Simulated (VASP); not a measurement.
# EuAl2Ge2 (P-3m1) in VASP: single point with LDA

Aim: the single point of EuAl2Ge2 with LDA.

Program: VASP 6.6.1. These are calculated values, not measurements. Logs are shortened: lines on timing, memory, paths and dates and some standing lists are left out, and cuts for length are marked.

### Step 1. The cell of the first run

Symmetry: P-3m1, No. 164, trigonal system. The conventional cell has a = 4.160 Å, b = 4.160 Å, c = 6.817 Å, α = 90.00°, β = 90.00°, γ = 120.00°. Eu (site symmetry -3m) has 6 Ge at 2.98 Å and 6 Al at 3.45 Å within 3.9 Å. Within 3.3 Å of Al (site symmetry 3m) lie 4 Ge at 2.51 to 2.57 Å and 3 Al at 3.03 Å. Ge (site symmetry 3m) has 4 Al at 2.51 to 2.57 Å and 3 Eu at 2.98 Å within 3.3 Å.

### Step 2. Single point, LDA, collinear spin, ferromagnetic start

The input, INCAR:

```
SYSTEM = EuAl2Ge2
PREC = Accurate ; ENCUT = 520
EDIFF = 1E-6 ; ISMEAR = -1
SIGMA = 0.1 ; LREAL = .FALSE.
LASPH = .TRUE. ; NELM = 150
ALGO = Normal ; ISIF = 2
LWAVE = .FALSE. ; LCHARG = .TRUE.
ISPIN = 2 ; MAGMOM = 4.9 0 0 0 0
LORBIT = 11 ; LMAXMIX = 6
GGA = CA ; LELF = .TRUE.
LVHAR = .TRUE. ; NBANDS = 38
```

The input, KPOINTS:

```
regular mesh
0
G
  7 7 4
  0 0 0
```

The input, POSCAR:

```
EuAl2Ge2
1.0
    4.1599349152      0.0000000000      0.0000000000
   -2.0799674576      3.6026093146      0.0000000000
    0.0000000000      0.0000000000      6.8166543284
Eu Al Ge
1 2 2
Direct
    0.0000000000      0.0000000000      0.0000000000
    0.3333333333      0.6666666667      0.6358882149
    0.6666666667      0.3333333333      0.3641117851
    0.3333333333      0.6666666667      0.2581499021
    0.6666666667      0.3333333333      0.7418500979
```

Potentials or basis: VASP PAW PBE potentials, release 64 (Eu, Al, Ge_d).

Launch:

```bash
$ cat potpaw_PBE.64/Eu/POTCAR potpaw_PBE.64/Al/POTCAR potpaw_PBE.64/Ge_d/POTCAR > POTCAR
$ mpirun -np 1 vasp_std > vasp.out
```

OUTCAR:

```text
SYSTEM = EuAl2Ge2
   PREC = Accurate
   ENCUT = 520
   EDIFF = 1E-6
   ISMEAR = -1
   LREAL = .FALSE.
   LASPH = .TRUE.
   NELM = 150
   ISIF = 2
   ISPIN = 2
   LORBIT = 11
   GGA = CA

 ion  position               nearest neighbor table
   1  0.000  0.000  0.000-   4 2.98   5 2.98   4 2.98   5 2.98   5 2.98   4 2.98   2 3.45   3 3.45
                             2 3.45   3 3.45   2 3.45   3 3.45
   2  0.333  0.667  0.636-   5 2.51   5 2.51   5 2.51   4 2.57   3 3.03   3 3.03   3 3.03   1 3.45
                             1 3.45   1 3.45
   3  0.667  0.333  0.364-   4 2.51   4 2.51   4 2.51   5 2.57   2 3.03   2 3.03   2 3.03   1 3.45
                             1 3.45   1 3.45
   4  0.333  0.667  0.258-   3 2.51   3 2.51   3 2.51   2 2.57   1 2.98   1 2.98   1 2.98
   5  0.667  0.333  0.742-   2 2.51   2 2.51   2 2.51   3 2.57   1 2.98   1 2.98   1 2.98

  LATTYP: Found a hexagonal cell.
 ALAT       =     4.1599349152
 C/A-ratio  =     1.6386444662

  Lattice vectors:

 A1 = (   4.1599349152,   0.0000000000,   0.0000000000)
 A2 = (  -2.0799674576,   3.6026093146,   0.0000000000)
 A3 = (   0.0000000000,   0.0000000000,   6.8166543284)

Analysis of symmetry for initial positions (statically):
=====================================================================
 Subroutine PRICEL returns:
 Original cell was already a primitive cell.

 Routine SETGRP: Setting up the symmetry group for a
 hexagonal supercell.

 Subroutine GETGRP returns: Found 12 space group operations
 (whereof 12 operations were pure point group operations)
 out of a pool of 24 trial point group operations.

The static configuration has the point symmetry D_3d.

Analysis of symmetry for dynamics (positions and initial velocities):
=====================================================================
 Subroutine PRICEL returns:
 Original cell was already a primitive cell.

 Routine SETGRP: Setting up the symmetry group for a
 hexagonal supercell.

 Subroutine GETGRP returns: Found 12 space group operations
 (whereof 12 operations were pure point group operations)
 out of a pool of 24 trial point group operations.

The dynamic configuration has the point symmetry D_3d.

Analysis of structural, dynamic, and magnetic symmetry:
=====================================================================
 Subroutine PRICEL returns:
 Original cell was already a primitive cell.

 Routine SETGRP: Setting up the symmetry group for a
 hexagonal supercell.

 Subroutine GETGRP returns: Found 12 space group operations
 (whereof 12 operations were pure point group operations)
 out of a pool of 24 trial point group operations.

The overall configuration has the point symmetry D_3d.

 Subroutine INISYM returns: Found 12 space group operations
 (whereof 12 operations are pure point group operations),
 and found     1 'primitive' translations

----------------------------------------------------------------------------------------

                                     Primitive cell

  volume of cell :     102.1586

  direct lattice vectors                    reciprocal lattice vectors
     4.159934915  0.000000000  0.000000000     0.240388376  0.138788294  0.000000000
    -2.079967458  3.602609315  0.000000000     0.000000000  0.277576588  0.000000000
     0.000000000  0.000000000  6.816654328     0.000000000  0.000000000  0.146699532

  length of vectors
     4.159934915  4.159934915  6.816654328     0.277576588  0.277576588  0.146699532

  position of ions in fractional coordinates (direct lattice)
     0.000000000  0.000000000  0.000000000
     0.333333333  0.666666667  0.635888215
     0.666666667  0.333333333  0.364111785
     0.333333333  0.666666667  0.258149902
     0.666666667  0.333333333  0.741850098

  ion indices of the primitive-cell ions
   primitive index   ion index
                 1           1
                 2           2
                 3           3
                 4           4
                 5           5

----------------------------------------------------------------------------------------

 KPOINTS: regular mesh

Automatic generation of k-mesh.
 Grid dimensions read from file:
 generate k-points for:    7    7    4

 Generating k-lattice:

  Cartesian coordinates                     Fractional coordinates (reciprocal lattice)
     0.034341197  0.019826899  0.000000000     0.142857143  0.000000000  0.000000000
     0.000000000  0.039653798  0.000000000     0.000000000  0.142857143  0.000000000
     0.000000000  0.000000000  0.036674883     0.000000000  0.000000000  0.250000000

  Length of vectors
     0.039653798  0.039653798  0.036674883

  Shift w.r.t. Gamma in fractional coordinates (k-lattice)
     0.000000000  0.000000000  0.000000000

 Subroutine IBZKPT returns following result:
 ===========================================

 Found     28 irreducible k-points:

 Following reciprocal coordinates:
            Coordinates               Weight
  0.000000  0.000000  0.000000      1.000000
  0.142857  0.000000  0.000000      6.000000
  0.285714  0.000000  0.000000      6.000000
  0.428571  0.000000  0.000000      6.000000
  0.142857  0.142857  0.000000      6.000000
  0.285714  0.142857  0.000000     12.000000
[... 16 lines left out ...]
  0.285714  0.000000  0.500000      6.000000
  0.428571  0.000000  0.500000      6.000000
 [... further k-points ...]
   k-points           NKPTS =     28   k-points in BZ     NKDIM =     28   number of bands    NBANDS=     38
   number of dos      NEDOS =    301   number of ions     NIONS =      5
   total plane-waves  NPLWV =  55296
   dimension x,y,z NGX =    32 NGY =   32 NGZ =   54
   dimension x,y,z NGXF=    64 NGYF=   64 NGZF=  108
   ions per type =               1   2   2
   NGX,Y,Z   is equivalent  to a cutoff of  12.79, 12.79, 13.17 a.u.
   NGXF,Y,Z  is equivalent  to a cutoff of  25.58, 25.58, 26.34 a.u.
 SYSTEM =  EuAl2Ge2
   PREC   = accura    normal or accurate (medium, high low for compatibility)
   ISTART =      0    job   : 0-new  1-cont  2-samecut
   ICHARG =      2    charge: 1-file 2-atom 10-const
   ISPIN  =      2    spin polarized calculation?
   LNONCOLLINEAR =      F non collinear calculations
   LSORBIT =      F    spin-orbit coupling
   LASPH  =      T    aspherical Exc in radial PAW
   ENCUT  =  520.0 eV  38.22 Ry    6.18 a.u.   7.73  7.73 12.67*2*pi/ulx,y,z
   NELM   =    150;   NELMIN=  2; NELMDL= -5     # of ELM steps
   EDIFF  = 0.1E-05   stopping-criterion for ELM
   LREAL  =      F    real-space projection
   EDIFFG = 0.1E-04   stopping-criterion for IOM
   NSW    =      0    number of steps for IOM
   IBRION =     -1    ionic relax: 0-MD 1-quasi-New 2-CG
   NFREE  =      0    steps in history (QN), initial steepest desc. (CG)
   ISIF   =      2    stress and relaxation
   ISYM   =      2    0-nonsym 1-usesym 2-fastsym
   POTIM  = 0.5000    time-step for ionic-motion
   TEBEG  =    0.0;   TEEND  =   0.0 temperature during run
   PSTRESS=    0.0 pullay stress
   NELECT =      51.0000    total number of electrons
   NUPDOWN=      -1.0000    fix difference up-down
   EMIN   =  10.00;   EMAX   =-10.00  energy-range for DOS
   EFERMI =   0.00;   METHOD = LEGACY
   ISMEAR =    -1;   SIGMA  =   0.10  broadening in eV -4-tet -1-fermi 0-gaus
   EFERMI_NEDOS =   21; number of points for ismear=-14 and -15
   IALGO  =     38    algorithm
   IMIX   =      4    mixing-type and parameters
     AMIX     =   0.40;   BMIX     =  1.00
     AMIX_MAG =   1.60;   BMIX_MAG =  1.00
  volume/ion in A,a.u.               =      20.43       137.88
  Fermi-wavevector in a.u.,A,eV,Ry     =   1.298693  2.454174 22.947641  1.686604
  Thomas-Fermi vector in A             =   2.430005
   LORBIT       =     11    0 simple, 1 ext, 2 COOP (PROOUT), +10 PAW based schemes
   GGA     = CA    functional components
   LHFCALC =     F    Hartree Fock is set to
   AEXX    =    0.0000 exact exchange contribution
   IVDW    =     0    specifies the selected vdW correction
   LEPSILON=     F    determine dielectric tensor
   LRPA    =     F    only Hartree local field effects (RPA)
 spin polarized calculation
  energy-cutoff  :      520.00
  volume of cell :      102.16
 maximum number of plane-waves:      2798
 NGX is ok and might be reduce to    32
   NGX = 15   NGY = 15   NGZ = 25

 number of electron      51.0000000 magnetization       6.7812551

 Free energy of the ion-electron system (eV)
  ---------------------------------------------------
  ext. energy  EPLUGINS =         0.00000000
  ---------------------------------------------------
  free energy    TOTEN  =       -32.78841947 eV

  energy without entropy =      -32.68763586  energy(sigma->0) =      -32.73802766

 E-fermi :   5.5834     XC(G=0): -10.6588

 val. band max:        5.5791463300   @ k =   0.0000   0.0000   0.0000
 cond. band min:       5.6025472493   @ k =   0.0000   0.0000   0.0000
 fundamental gap:      0.0234009193
 Fermi energy:         5.5834474176

 spin component 1

 k-point     1 :       0.0000    0.0000    0.0000
  band No.  band energies     occupation
      1     -35.3824      1.00000
      2     -18.4021      1.00000
      3     -18.4021      1.00000
      4     -18.3986      1.00000
      5     -18.3986      1.00000
      6     -18.3850      1.00000
[... 29 lines left out ...]
     36       7.8657      0.00000
     37       8.4887      0.00000

 k-point     2 :       0.1429    0.0000    0.0000
  band No.  band energies     occupation
      1     -35.3805      1.00000
      2     -18.4019      1.00000
      3     -18.4019      1.00000
      4     -18.3990      1.00000
      5     -18.3974      1.00000
      6     -18.3843      1.00000
[... 29 lines left out ...]
     36       8.8077      0.00000
     37       9.4458      0.00000
[... 838 lines left out ...]
     36      10.0117      0.00000
     37      10.8894      0.00000

 k-point    24 :       0.4286    0.0000    0.5000
  band No.  band energies     occupation
      1     -35.3724      1.00000
      2     -18.4054      1.00000
      3     -18.3985      1.00000
      4     -18.3967      1.00000
      5     -18.3952      1.00000
      6     -18.3820      1.00000
[... 29 lines left out ...]
     36      10.3354      0.00000
     37      11.7729      0.00000

 [... further k-points ...]

 spin component 2

 k-point     1 :       0.0000    0.0000    0.0000
  band No.  band energies     occupation
      1     -32.6561      1.00000
      2     -18.4044      1.00000
      3     -18.4044      1.00000
      4     -18.4032      1.00000
      5     -18.4032      1.00000
      6     -18.3892      1.00000
[... 29 lines left out ...]
     36       9.7804      0.00000
     37       9.7804      0.00000

 k-point     2 :       0.1429    0.0000    0.0000
  band No.  band energies     occupation
      1     -32.6535      1.00000
      2     -18.4049      1.00000
      3     -18.4045      1.00000
      4     -18.4028      1.00000
      5     -18.4018      1.00000
      6     -18.3886      1.00000
[... 29 lines left out ...]
     36       9.8824      0.00000
     37      10.0221      0.00000
[... 838 lines left out ...]
     36      10.6392      0.00000
     37      11.0377      0.00000

 k-point    24 :       0.4286    0.0000    0.5000
  band No.  band energies     occupation
      1     -32.6426      1.00000
      2     -18.4076      1.00000
      3     -18.4013      1.00000
      4     -18.4009      1.00000
      5     -18.3997      1.00000
      6     -18.3866      1.00000
[... 29 lines left out ...]
     36      11.1414      0.00000
     37      12.3902      0.00000

 [... further k-points ...]

 [bands above 37 left out]

------------------------ aborting loop because EDIFF is reached ----------------------------------------

  FORCE on cell =-STRESS in cart. coord.  units (eV):
  Direction    XX          YY          ZZ          XY          YZ          ZX
  --------------------------------------------------------------------------------------
  -------------------------------------------------------------------------------------
  Total        0.7430944      0.7430944      0.6834072      0.0000000      0.0000000      0.0000000
  in kB       11.6541237     11.6541237     10.7180349      0.0000000      0.0000000      0.0000000
  external PRESSURE =      11.3420941 kB  Pullay stress =       0.0000000 kB

 VOLUME and BASIS-vectors are now :
 -----------------------------------------------------------------------------
  energy-cutoff  :      520.00
  volume of cell :      102.16
      direct lattice vectors                 reciprocal lattice vectors
     4.159934915  0.000000000  0.000000000     0.240388376  0.138788294  0.000000000
    -2.079967458  3.602609315  0.000000000     0.000000000  0.277576588  0.000000000
     0.000000000  0.000000000  6.816654328     0.000000000  0.000000000  0.146699532

 POSITION                                       TOTAL-FORCE (eV/Angst)
 -----------------------------------------------------------------------------------
      0.00000      0.00000      0.00000         0.000000      0.000000      0.000000
     -0.00000      2.40174      4.33463        -0.000000     -0.000000      0.013306
      2.07997      1.20087      2.48202         0.000000      0.000000     -0.013306
     -0.00000      2.40174      1.75972         0.000000      0.000000     -0.015927
      2.07997      1.20087      5.05694        -0.000000      0.000000      0.015927
 -----------------------------------------------------------------------------------
    total drift:                               -0.000000      0.000000      0.000000

  FREE ENERGIE OF THE ION-ELECTRON SYSTEM (eV)
  ---------------------------------------------------
  free  energy   TOTEN  =       -32.7884194666 eV

  energy  without entropy=      -32.6876358555  energy(sigma->0) =      -32.73802766

 total charge

# of ion       s       p       d       f       tot
--------------------------------------------------
    1        2.034   5.687   0.483   6.528  14.732
    2        0.400   0.366   0.000   0.000   0.767
    3        0.400   0.366   0.000   0.000   0.767
    4        1.134   1.424  10.000   0.000  12.558
    5        1.134   1.424  10.000   0.000  12.558
--------------------------------------------------
tot          5.102   9.268  20.483   6.528  41.381

 magnetization (x)

# of ion       s       p       d       f       tot
--------------------------------------------------
    1       -0.006  -0.082   0.090   6.479   6.481
    2       -0.001  -0.002   0.000   0.000  -0.003
    3       -0.001  -0.002   0.000   0.000  -0.003
    4       -0.007  -0.020   0.006   0.000  -0.021
    5       -0.007  -0.020   0.006   0.000  -0.021
--------------------------------------------------
tot         -0.022  -0.127   0.101   6.479   6.432
```

Run time: 8.6 min. Hardware: 1 thread of Intel Xeon 8259CL, shared host; peak memory 0.34 GiB.

Results:

```
Free energy                                           : -32.7884 eV
Pressure                                              : 1.1 GPa
Largest force                                         : 0.016 eV/Å
Net moment                                            : 6.78 μB per cell
Site moments                                          : Eu +6.48; Al -0.00; Ge -0.02 μB
Valence electrons inside the program's atomic spheres : Eu 14.73; Al 0.77; Ge 12.56
```

Forces in eV/Å, atoms in the order of the input:
```
Eu   0.000  0.000  0.000
Al   0.000  0.000  0.013
Al   0.000  0.000 -0.013
Ge   0.000  0.000 -0.016
Ge   0.000  0.000  0.016
```

Levels at points of the mesh, in eV from the Fermi level:
Spin up:
| k point | band 27 | band 28 | band 29 | band 30 | band 31 | band 32 |
| --- | --- | --- | --- | --- | --- | --- |
| (0.00, 0.00, 0.00) | 0.02 | 0.61 | 0.61 | 1.02 | 1.32 | 1.55 |
| (0.00, 0.00, 0.50) | -0.34 | -0.18 | -0.18 | 0.09 | 1.22 | 1.22 |
Spin down:
| k point | band 20 | band 21 | band 22 | band 23 | band 24 | band 25 |
| --- | --- | --- | --- | --- | --- | --- |
| (0.00, 0.00, 0.00) | -0.12 | 0.00 | 0.00 | 0.54 | 1.45 | 1.97 |
| (0.00, 0.00, 0.50) | -1.28 | -1.07 | -1.07 | 0.16 | 1.38 | 1.57 |

Caveat: the PAW data sets were made with another functional, which shifts forces and pressure a little; spin-orbit coupling is left out, which moves the levels of the heavy elements; semilocal functionals describe open f shells poorly, which spoils levels, moments and volumes. The state reached can hang on the start; a lower one may exist.
